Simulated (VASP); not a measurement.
# K2Pt (I4/mmm) in VASP: further runs

K2Pt is run at these levels: r2SCAN; tasks: single point.

Everything below comes from runs of VASP 6.6.1. Logs are shortened: lines on timing, memory, paths and dates and some standing lists are left out, and cuts for length are marked.

## Step 1: The cell of the first run

The structure is tetragonal, space group I4/mmm (No. 139). The conventional cell has a = 5.645 Å, b = 5.645 Å, c = 6.786 Å, α = 90.00°, β = 90.00°, γ = 90.00°. K (site symmetry -4m2) has 4 Pt at 3.29 Å and 6 K at 3.39 to 3.99 Å within 4.3 Å. Pt (site symmetry 4/mmm) has 8 K at 3.29 Å within 4.3 Å.

## Step 2: Single point, r2SCAN

File POSCAR:

```
K2Pt
1.0
    0.0000000000      3.9919665746      3.3931715884
    3.9919665746      0.0000000000      3.3931715884
    3.9919665746      3.9919665746      0.0000000000
K Pt
2 1
Direct
    0.7500000000      0.7500000000      0.7500000000
    0.2500000000      0.2500000000      0.2500000000
    0.0000000000      0.0000000000      0.0000000000
```

File INCAR.step1:

```
ALGO     = Normal         # electronic algorithm
EDIFF    = 1E-4           # SCF threshold, eV
ENCUT    = 520            # plane-wave cutoff, eV
GGA      = PE             # functional
ISMEAR   = 0              # smearing method
LASPH    = T              # aspherical terms in the spheres
LCHARG   = F              # write CHGCAR
LREAL    = F              # projectors in reciprocal space
LWAVE    = T              # write WAVECAR
NBANDS   = 21             # bands
NELM     = 60             # most SCF steps
PREC     = Accurate       # precision mode
SIGMA    = 0.05           # smearing width, eV
```

File INCAR.step2:

```
ALGO     = Normal         # electronic algorithm
EDIFF    = 1E-6           # SCF threshold, eV
ENCUT    = 520            # plane-wave cutoff, eV
ISIF     = 2              # what is computed and relaxed
ISMEAR   = 0              # smearing method
ISTART   = 1            
LASPH    = T              # aspherical terms in the spheres
LCHARG   = T              # write CHGCAR
LELF     = T              # ELF
LMIXTAU  = T            
LREAL    = F              # projectors in reciprocal space
LVHAR    = T            
LWAVE    = F              # write WAVECAR
METAGGA  = R2SCAN         # meta-GGA
NBANDS   = 21             # bands
NELM     = 60             # most SCF steps
PREC     = Accurate       # precision mode
SIGMA    = 0.05           # smearing width, eV
```

File KPOINTS:

```
k-points
0
Gamma
  8 8 8
```

Potentials or basis: VASP PAW PBE potentials, release 64 (K_sv, Pt).

Started as:

```sh
> cat potpaw_PBE.64/K_sv/POTCAR potpaw_PBE.64/Pt/POTCAR > POTCAR
> cp INCAR.step1 INCAR
> mpirun -np 1 vasp_std > vasp.out
> cp INCAR.step2 INCAR
> mpirun -np 1 vasp_std > vasp.out
```

OUTCAR:

```text
EDIFF = 1E-6
   ENCUT = 520
   ISIF = 2
   ISMEAR = 0
   ISTART = 1
   LASPH = T
   LREAL = F
   METAGGA = R2SCAN
   NELM = 60
   PREC = Accurate

 ion  position               nearest neighbor table
   1  0.750  0.750  0.750-   3 3.29   3 3.29   3 3.29   3 3.29   2 3.39   2 3.39
   2  0.250  0.250  0.250-   3 3.29   3 3.29   3 3.29   3 3.29   1 3.39   1 3.39
   3  0.000  0.000  0.000-   1 3.29   1 3.29   1 3.29   1 3.29   2 3.29   2 3.29   2 3.29   2 3.29

  LATTYP: Found a body centered tetragonal cell.
 ALAT       =     5.6454932703
 C/A-ratio  =     1.2020815280

  Lattice vectors:

 A1 = (   0.0000000000,  -3.9919665746,  -3.3931715884)
 A2 = (   0.0000000000,   3.9919665746,  -3.3931715884)
 A3 = (   3.9919665746,   0.0000000000,   3.3931715884)

Analysis of symmetry for initial positions (statically):
=====================================================================
 Subroutine PRICEL returns:
 Original cell was already a primitive cell.

 Routine SETGRP: Setting up the symmetry group for a
 body centered tetragonal supercell.

 Subroutine GETGRP returns: Found 16 space group operations
 (whereof 16 operations were pure point group operations)
 out of a pool of 16 trial point group operations.

The static configuration has the point symmetry D_4h.

Analysis of symmetry for dynamics (positions and initial velocities):
=====================================================================
 Subroutine PRICEL returns:
 Original cell was already a primitive cell.

 Routine SETGRP: Setting up the symmetry group for a
 body centered tetragonal supercell.

 Subroutine GETGRP returns: Found 16 space group operations
 (whereof 16 operations were pure point group operations)
 out of a pool of 16 trial point group operations.

The dynamic configuration has the point symmetry D_4h.

 Subroutine INISYM returns: Found 16 space group operations
 (whereof 16 operations are pure point group operations),
 and found     1 'primitive' translations

----------------------------------------------------------------------------------------

                                     Primitive cell

  volume of cell :     108.1458

  direct lattice vectors                    reciprocal lattice vectors
     0.000000000  3.991966575  3.393171588    -0.125251550  0.125251550  0.147354764
     3.991966575  0.000000000  3.393171588     0.125251550 -0.125251550  0.147354764
     3.991966575  3.991966575  0.000000000     0.125251550  0.125251550 -0.147354764

  length of vectors
     5.239218507  5.239218507  5.645493270     0.230411215  0.230411215  0.230411215

  position of ions in fractional coordinates (direct lattice)
     0.750000000  0.750000000  0.750000000
     0.250000000  0.250000000  0.250000000
     0.000000000  0.000000000  0.000000000

  ion indices of the primitive-cell ions
   primitive index   ion index
                 1           1
                 2           2
                 3           3

----------------------------------------------------------------------------------------

 KPOINTS: k-points

Automatic generation of k-mesh.
 Grid dimensions read from file:
 generate k-points for:    8    8    8

 Generating k-lattice:

  Cartesian coordinates                     Fractional coordinates (reciprocal lattice)
    -0.015656444  0.015656444  0.018419346     0.125000000  0.000000000  0.000000000
     0.015656444 -0.015656444  0.018419346     0.000000000  0.125000000  0.000000000
     0.015656444  0.015656444 -0.018419346     0.000000000  0.000000000  0.125000000

  Length of vectors
     0.028801402  0.028801402  0.028801402

  Shift w.r.t. Gamma in fractional coordinates (k-lattice)
     0.000000000  0.000000000  0.000000000

 Subroutine IBZKPT returns following result:
 ===========================================

 Found     59 irreducible k-points:

 Following reciprocal coordinates:
            Coordinates               Weight
  0.000000  0.000000  0.000000      1.000000
  0.125000  0.000000  0.000000      8.000000
  0.250000  0.000000  0.000000      8.000000
  0.375000  0.000000  0.000000      8.000000
  0.500000  0.000000  0.000000      4.000000
  0.125000  0.125000  0.000000      2.000000
[... 16 lines left out ...]
  0.250000  0.000000  0.125000     16.000000
  0.375000  0.000000  0.125000     16.000000
 [... further k-points ...]
   k-points           NKPTS =     59   k-points in BZ     NKDIM =     59   number of bands    NBANDS=     21
   number of dos      NEDOS =    301   number of ions     NIONS =      3
   total plane-waves  NPLWV =  67200
   dimension x,y,z NGX =    40 NGY =   40 NGZ =   42
   dimension x,y,z NGXF=    80 NGYF=   80 NGZF=   84
   ions per type =               2   1
   NGX,Y,Z   is equivalent  to a cutoff of  12.69, 12.69, 12.37 a.u.
   NGXF,Y,Z  is equivalent  to a cutoff of  25.38, 25.38, 24.74 a.u.
 SYSTEM =  unknown system
   PREC   = accura    normal or accurate (medium, high low for compatibility)
   ISTART =      1    job   : 0-new  1-cont  2-samecut
   ICHARG =      0    charge: 1-file 2-atom 10-const
   ISPIN  =      1    spin polarized calculation?
   LNONCOLLINEAR =      F non collinear calculations
   LSORBIT =      F    spin-orbit coupling
   LASPH  =      T    aspherical Exc in radial PAW
   ENCUT  =  520.0 eV  38.22 Ry    6.18 a.u.   9.74  9.74 10.50*2*pi/ulx,y,z
   NELM   =     60;   NELMIN=  2; NELMDL=  0     # of ELM steps
   EDIFF  = 0.1E-05   stopping-criterion for ELM
   LREAL  =      F    real-space projection
   EDIFFG = 0.1E-04   stopping-criterion for IOM
   NSW    =      0    number of steps for IOM
   IBRION =     -1    ionic relax: 0-MD 1-quasi-New 2-CG
   NFREE  =      0    steps in history (QN), initial steepest desc. (CG)
   ISIF   =      2    stress and relaxation
   ISYM   =      2    0-nonsym 1-usesym 2-fastsym
   POTIM  = 0.5000    time-step for ionic-motion
   TEBEG  =    0.0;   TEEND  =   0.0 temperature during run
   PSTRESS=    0.0 pullay stress
   NELECT =      28.0000    total number of electrons
   NUPDOWN=      -1.0000    fix difference up-down
   EMIN   =  10.00;   EMAX   =-10.00  energy-range for DOS
   EFERMI =   0.00;   METHOD = LEGACY
   ISMEAR =     0;   SIGMA  =   0.05  broadening in eV -4-tet -1-fermi 0-gaus
   EFERMI_NEDOS =   21; number of points for ismear=-14 and -15
   IALGO  =     38    algorithm
   IMIX   =      4    mixing-type and parameters
     AMIX     =   0.40;   BMIX     =  1.00
     AMIX_MAG =   1.60;   BMIX_MAG =  1.00
  volume/ion in A,a.u.               =      36.05       243.27
  Fermi-wavevector in a.u.,A,eV,Ry     =   1.043416  1.971771 14.812903  1.088718
  Thomas-Fermi vector in A             =   2.178125
   LORBIT       =      0    0 simple, 1 ext, 2 COOP (PROOUT), +10 PAW based schemes
   METAGGA = R2SCAN    functional components
   LHFCALC =     F    Hartree Fock is set to
   AEXX    =    0.0000 exact exchange contribution
   IVDW    =     0    specifies the selected vdW correction
   LEPSILON=     F    determine dielectric tensor
   LRPA    =     F    only Hartree local field effects (RPA)
 non-spin polarized calculation
 Gauss-broadening in eV      SIGMA  =   0.05
  energy-cutoff  :      520.00
  volume of cell :      108.15
 maximum number of plane-waves:      2957
   NGX = 19   NGY = 19   NGZ = 21

 number of electron      28.0000002 magnetization

 Free energy of the ion-electron system (eV)
  ---------------------------------------------------
  ext. energy  EPLUGINS =         0.00000000
  ---------------------------------------------------
  free energy    TOTEN  =       -63.50571368 eV

  energy without entropy =      -63.50571368  energy(sigma->0) =      -63.50571368

 E-fermi :   0.6275     XC(G=0):  -8.0093

 val. band max:        0.3142223658   @ k =   0.5000   0.0000   0.5000
 cond. band min:       1.8001116663   @ k =   0.5000   0.0000   0.0000
 fundamental gap:      1.4858893004
 Fermi energy:         0.6274820368

 k-point     1 :       0.0000    0.0000    0.0000
  band No.  band energies     occupation
      1     -31.0630      2.00000
      2     -30.9716      2.00000
      3     -14.1596      2.00000
      4     -13.7569      2.00000
      5     -13.7569      2.00000
      6     -13.6870      2.00000
[... 13 lines left out ...]
     20       6.6288      0.00000
     21       9.2322      0.00000

 k-point     2 :       0.1250    0.0000    0.0000
  band No.  band energies     occupation
      1     -31.0594      2.00000
      2     -30.9751      2.00000
      3     -14.1386      2.00000
      4     -13.7550      2.00000
      5     -13.7550      2.00000
      6     -13.6930      2.00000
[... 13 lines left out ...]
     20       7.0206      0.00000
     21       8.5107      0.00000

 k-point     3 :       0.2500    0.0000    0.0000
  band No.  band energies     occupation
      1     -31.0493      2.00000
      2     -30.9848      2.00000
      3     -14.0785      2.00000
      4     -13.7503      2.00000
      5     -13.7494      2.00000
      6     -13.7083      2.00000
[... 13 lines left out ...]
     20       7.5600      0.00000
     21       7.9370      0.00000

 k-point     4 :       0.3750    0.0000    0.0000
  band No.  band energies     occupation
      1     -31.0343      2.00000
      2     -30.9995      2.00000
      3     -13.9873      2.00000
      4     -13.7633      2.00000
      5     -13.7445      2.00000
      6     -13.7400      2.00000
[... 13 lines left out ...]
     20       7.0305      0.00000
     21       7.7709      0.00000

 k-point     5 :       0.5000    0.0000    0.0000
  band No.  band energies     occupation
      1     -31.0170      2.00000
      2     -31.0166      2.00000
      3     -13.8803      2.00000
      4     -13.8732      2.00000
      5     -13.7421      2.00000
      6     -13.7286      2.00000
[... 13 lines left out ...]
     20       6.8308      0.00000
     21       7.7566      0.00000
[... 382 lines left out ...]
     20       6.7438      0.00000
     21       7.0268      0.00000

 k-point    22 :       0.1250    0.0000    0.1250
  band No.  band energies     occupation
      1     -31.0612      2.00000
      2     -30.9731      2.00000
      3     -14.1625      2.00000
      4     -13.7592      2.00000
      5     -13.7337      2.00000
      6     -13.7179      2.00000
[... 13 lines left out ...]
     20       6.9671      0.00000
     21       8.5191      0.00000

 k-point    23 :       0.2500    0.0000    0.1250
  band No.  band energies     occupation
      1     -31.0562      2.00000
      2     -30.9779      2.00000
      3     -14.1442      2.00000
      4     -13.7596      2.00000
      5     -13.7477      2.00000
      6     -13.7118      2.00000
[... 13 lines left out ...]
     20       7.7443      0.00000
     21       7.8902      0.00000

 k-point    24 :       0.3750    0.0000    0.1250
  band No.  band energies     occupation
      1     -31.0452      2.00000
      2     -30.9885      2.00000
      3     -14.0863      2.00000
      4     -13.7746      2.00000
      5     -13.7561      2.00000
      6     -13.6980      2.00000
[... 13 lines left out ...]
     20       7.3190      0.00000
     21       7.8117      0.00000

 [... further k-points ...]
[... 5 lines left out ...]
  --------------------------------------------------------------------------------------
  -------------------------------------------------------------------------------------
  Total       -0.8537927     -0.8537927      1.1810534      0.0000000     -0.0000000     -0.0000000
  in kB      -12.6489183    -12.6489183     17.4972793      0.0000000     -0.0000000     -0.0000000
  external PRESSURE =      -2.6001858 kB  Pullay stress =       0.0000000 kB

 VOLUME and BASIS-vectors are now :
 -----------------------------------------------------------------------------
  energy-cutoff  :      520.00
  volume of cell :      108.15
      direct lattice vectors                 reciprocal lattice vectors
     0.000000000  3.991966575  3.393171588    -0.125251550  0.125251550  0.147354764
     3.991966575  0.000000000  3.393171588     0.125251550 -0.125251550  0.147354764
     3.991966575  3.991966575  0.000000000     0.125251550  0.125251550 -0.147354764

 POSITION                                       TOTAL-FORCE (eV/Angst)
 -----------------------------------------------------------------------------------
      5.98795      5.98795      5.08976         0.000000      0.000000      0.000000
      1.99598      1.99598      1.69659        -0.000000     -0.000000     -0.000000
      0.00000      0.00000      0.00000         0.000000      0.000000     -0.000000
 -----------------------------------------------------------------------------------
    total drift:                               -0.000000     -0.000000      0.000000

  FREE ENERGIE OF THE ION-ELECTRON SYSTEM (eV)
  ---------------------------------------------------
  free  energy   TOTEN  =       -63.5057136765 eV

  energy  without entropy=      -63.5057136765  energy(sigma->0) =      -63.50571368
```

Wall time 6.9 min (1 thread of AMD EPYC 7R13 (Zen 3), shared host); peak memory 0.32 GiB.

What came out:

```
Free energy            : -63.5057 eV
Pressure               : -0.3 GPa
Band gap on the k mesh : 1.49 eV (least direct gap 1.52 eV)
```

Stress tensor (GPa, compression positive):
```
-1.26  0.00  0.00
 0.00 -1.26  0.00
 0.00  0.00  1.75
```

Caveat: the PAW data sets were made with another functional, which shifts forces and pressure a little; spin-orbit coupling is left out, which moves the levels of the heavy elements.

## Step 3: Single point, r2SCAN

File POSCAR:

```
K2Pt
1.0
    0.0000000000      4.1079801578      3.2042245231
    4.1079801578      0.0000000000      3.2042245231
    4.1079801578      4.1079801578      0.0000000000
K Pt
2 1
Direct
    0.7500000000      0.7500000000      0.7500000000
    0.2500000000      0.2500000000      0.2500000000
    0.0000000000      0.0000000000      0.0000000000
```

File INCAR.step1:

```
PREC = Accurate ; ENCUT = 520
ISMEAR = 0 ; SIGMA = 0.05
LREAL = False ; LASPH = True
NELM = 80 ; NBANDS = 21
GGA = PE ; ALGO = Normal
EDIFF = 1E-4 ; LWAVE = True
LCHARG = False
```

File INCAR.step2:

```
PREC = Accurate ; ENCUT = 520
EDIFF = 1E-6 ; ISMEAR = 0
SIGMA = 0.05 ; LREAL = False
LASPH = True ; NELM = 80
ALGO = Normal ; ISIF = 2
LWAVE = False ; LCHARG = True
METAGGA = R2SCAN ; LMIXTAU = True
LELF = True ; LVHAR = True
NBANDS = 21 ; ISTART = 1
```

File KPOINTS:

```
regular mesh
0
Gamma
  8 8 8
```

Potentials or basis: VASP PAW PBE potentials, release 64 (K_sv, Pt).

Started as:

```sh
> cat potpaw_PBE.64/K_sv/POTCAR potpaw_PBE.64/Pt/POTCAR > POTCAR
> cp INCAR.step1 INCAR
> mpirun -np 1 vasp_std > vasp.out
> cp INCAR.step2 INCAR
> mpirun -np 1 vasp_std > vasp.out
```

Run time: 7.5 min. Hardware: 1 thread of AMD EPYC 7R13 (Zen 3), shared host; peak memory 0.34 GiB.

The run converged. Its results:

* Free energy: -63.3550 eV
* Pressure: -0.5 GPa
* Band gap on the k mesh: 1.44 eV (least direct gap 1.48 eV)

Stress tensor (GPa, compression positive):
```
-2.09  0.00  0.00
 0.00 -2.09  0.00
 0.00  0.00  2.75
```

Levels at points of the mesh, in eV from the valence-band top:
| k point | band 11 | band 12 | band 13 | band 14 | band 15 | band 16 | band 17 | band 18 |
| --- | --- | --- | --- | --- | --- | --- | --- | --- |
| (0.00, 0.00, 0.00) | -0.19 | -0.11 | -0.11 | -0.08 | 3.46 | 3.46 | 4.26 | 5.41 |
| (0.50, 0.00, 0.00) | -0.25 | -0.15 | -0.07 | -0.03 | 1.44 | 3.77 | 4.70 | 5.75 |
| (0.50, 0.50, 0.00) | -0.29 | -0.10 | 0.00 | 0.00 | 2.48 | 3.53 | 3.53 | 4.28 |
| (0.50, 0.00, 0.50) | -0.35 | -0.24 | -0.09 | -0.02 | 1.47 | 3.95 | 4.66 | 4.86 |

Caveat: the PAW data sets were made with another functional, which shifts forces and pressure a little; spin-orbit coupling is left out, which moves the levels of the heavy elements.

## Step 4: Single point, r2SCAN

File POSCAR:

```
K2Pt
1.0
    0.0000000000      3.4648046535      4.5042460495
    3.4648046535      0.0000000000      4.5042460495
    3.4648046535      3.4648046535      0.0000000000
K Pt
2 1
Direct
    0.7500000000      0.7500000000      0.7500000000
    0.2500000000      0.2500000000      0.2500000000
    0.0000000000      0.0000000000      0.0000000000
```

File INCAR.step1:

```
SYSTEM = K2Pt
PREC = Accurate
ENCUT = 520
ISMEAR = 0
SIGMA = 0.05
LREAL = .FALSE.
LASPH = .TRUE.
NELM = 100
NBANDS = 21
GGA = PE
ALGO = Normal
EDIFF = 1E-4
LWAVE = .TRUE.
LCHARG = .FALSE.
```

File INCAR.step2:

```
SYSTEM = K2Pt
PREC = Accurate
ENCUT = 520
EDIFF = 1E-6
ISMEAR = 0
SIGMA = 0.05
LREAL = .FALSE.
LASPH = .TRUE.
NELM = 100
ALGO = Normal
ISIF = 2
LWAVE = .FALSE.
LCHARG = .FALSE.
METAGGA = R2SCAN
LMIXTAU = .TRUE.
NBANDS = 21
ISTART = 1
```

File KPOINTS:

```
Automatic mesh
0
G
  8 8 8
  0 0 0
```

Started as:

```sh
> cat potpaw_PBE.64/K_sv/POTCAR potpaw_PBE.64/Pt/POTCAR > POTCAR
> cp INCAR.step1 INCAR
> mpirun -np 1 vasp_std > vasp.out
> cp INCAR.step2 INCAR
> mpirun -np 1 vasp_std > vasp.out
```

It took 8.2 min on 1 thread of AMD EPYC 7R13 (Zen 3), shared host; peak memory 0.31 GiB.

The run converged. Its results:

```yaml
Free_energy: -63.2568 eV
Pressure: -0.6 GPa
Band_gap_on_the_k_mesh: 0.88 eV (least direct gap 0.93 eV)
```

Stress tensor (GPa, compression positive):
```
 1.65  0.00  0.00
 0.00  1.65  0.00
 0.00  0.00 -5.06
```

Levels at points of the mesh, in eV from the valence-band top:
```
           k point  band 12  band 13  band 14  band 15  band 16  band 17
(0.00, 0.00, 0.00)    -0.29    -0.23    -0.13     2.79     3.90     3.90
(0.50, 0.00, 0.00)    -0.36    -0.19    -0.03     1.29     3.38     4.94
(0.50, 0.50, 0.00)    -0.40    -0.40    -0.04     0.88     3.60     5.09
(0.50, 0.00, 0.50)    -0.29    -0.06     0.00     1.99     3.75     3.79
```

Caveat: the stress differs along the axes, from -5 to 2 GPa; the PAW data sets were made with another functional, which shifts forces and pressure a little; spin-orbit coupling is left out, which moves the levels of the heavy elements.

## Step 5: The runs side by side

| cell | gap on the mesh (eV) | pressure (GPa) |
| --- | --- | --- |
| a = 5.239, b = 5.239, c = 5.645 Å, angles 57.4, 57.4, 65.2°, 3 atoms | 1.49 | -0.3 |
| a = 5.210, b = 5.210, c = 5.810 Å, angles 56.1, 56.1, 67.8°, 3 atoms | 1.44 | -0.5 |
| a = 5.683, b = 5.683, c = 4.900 Å, angles 64.5, 64.5, 51.1°, 3 atoms | 0.88 | -0.6 |

Alike in all rows: task single point; level r2SCAN; potentials or basis VASP PAW PBE potentials, release 64 (K_sv, Pt); no spin polarisation; k mesh 8 × 8 × 8; cutoff (eV) 520; smearing gaussian 0.05 eV.

Caveats: the PAW data sets were made with another functional, which shifts forces and pressure a little; spin-orbit coupling is left out, which moves the levels of the heavy elements; the stress differs along the axes, from -5 to 2 GPa (at least some runs).

Absolute energies hang on the potentials; compare differences alone.
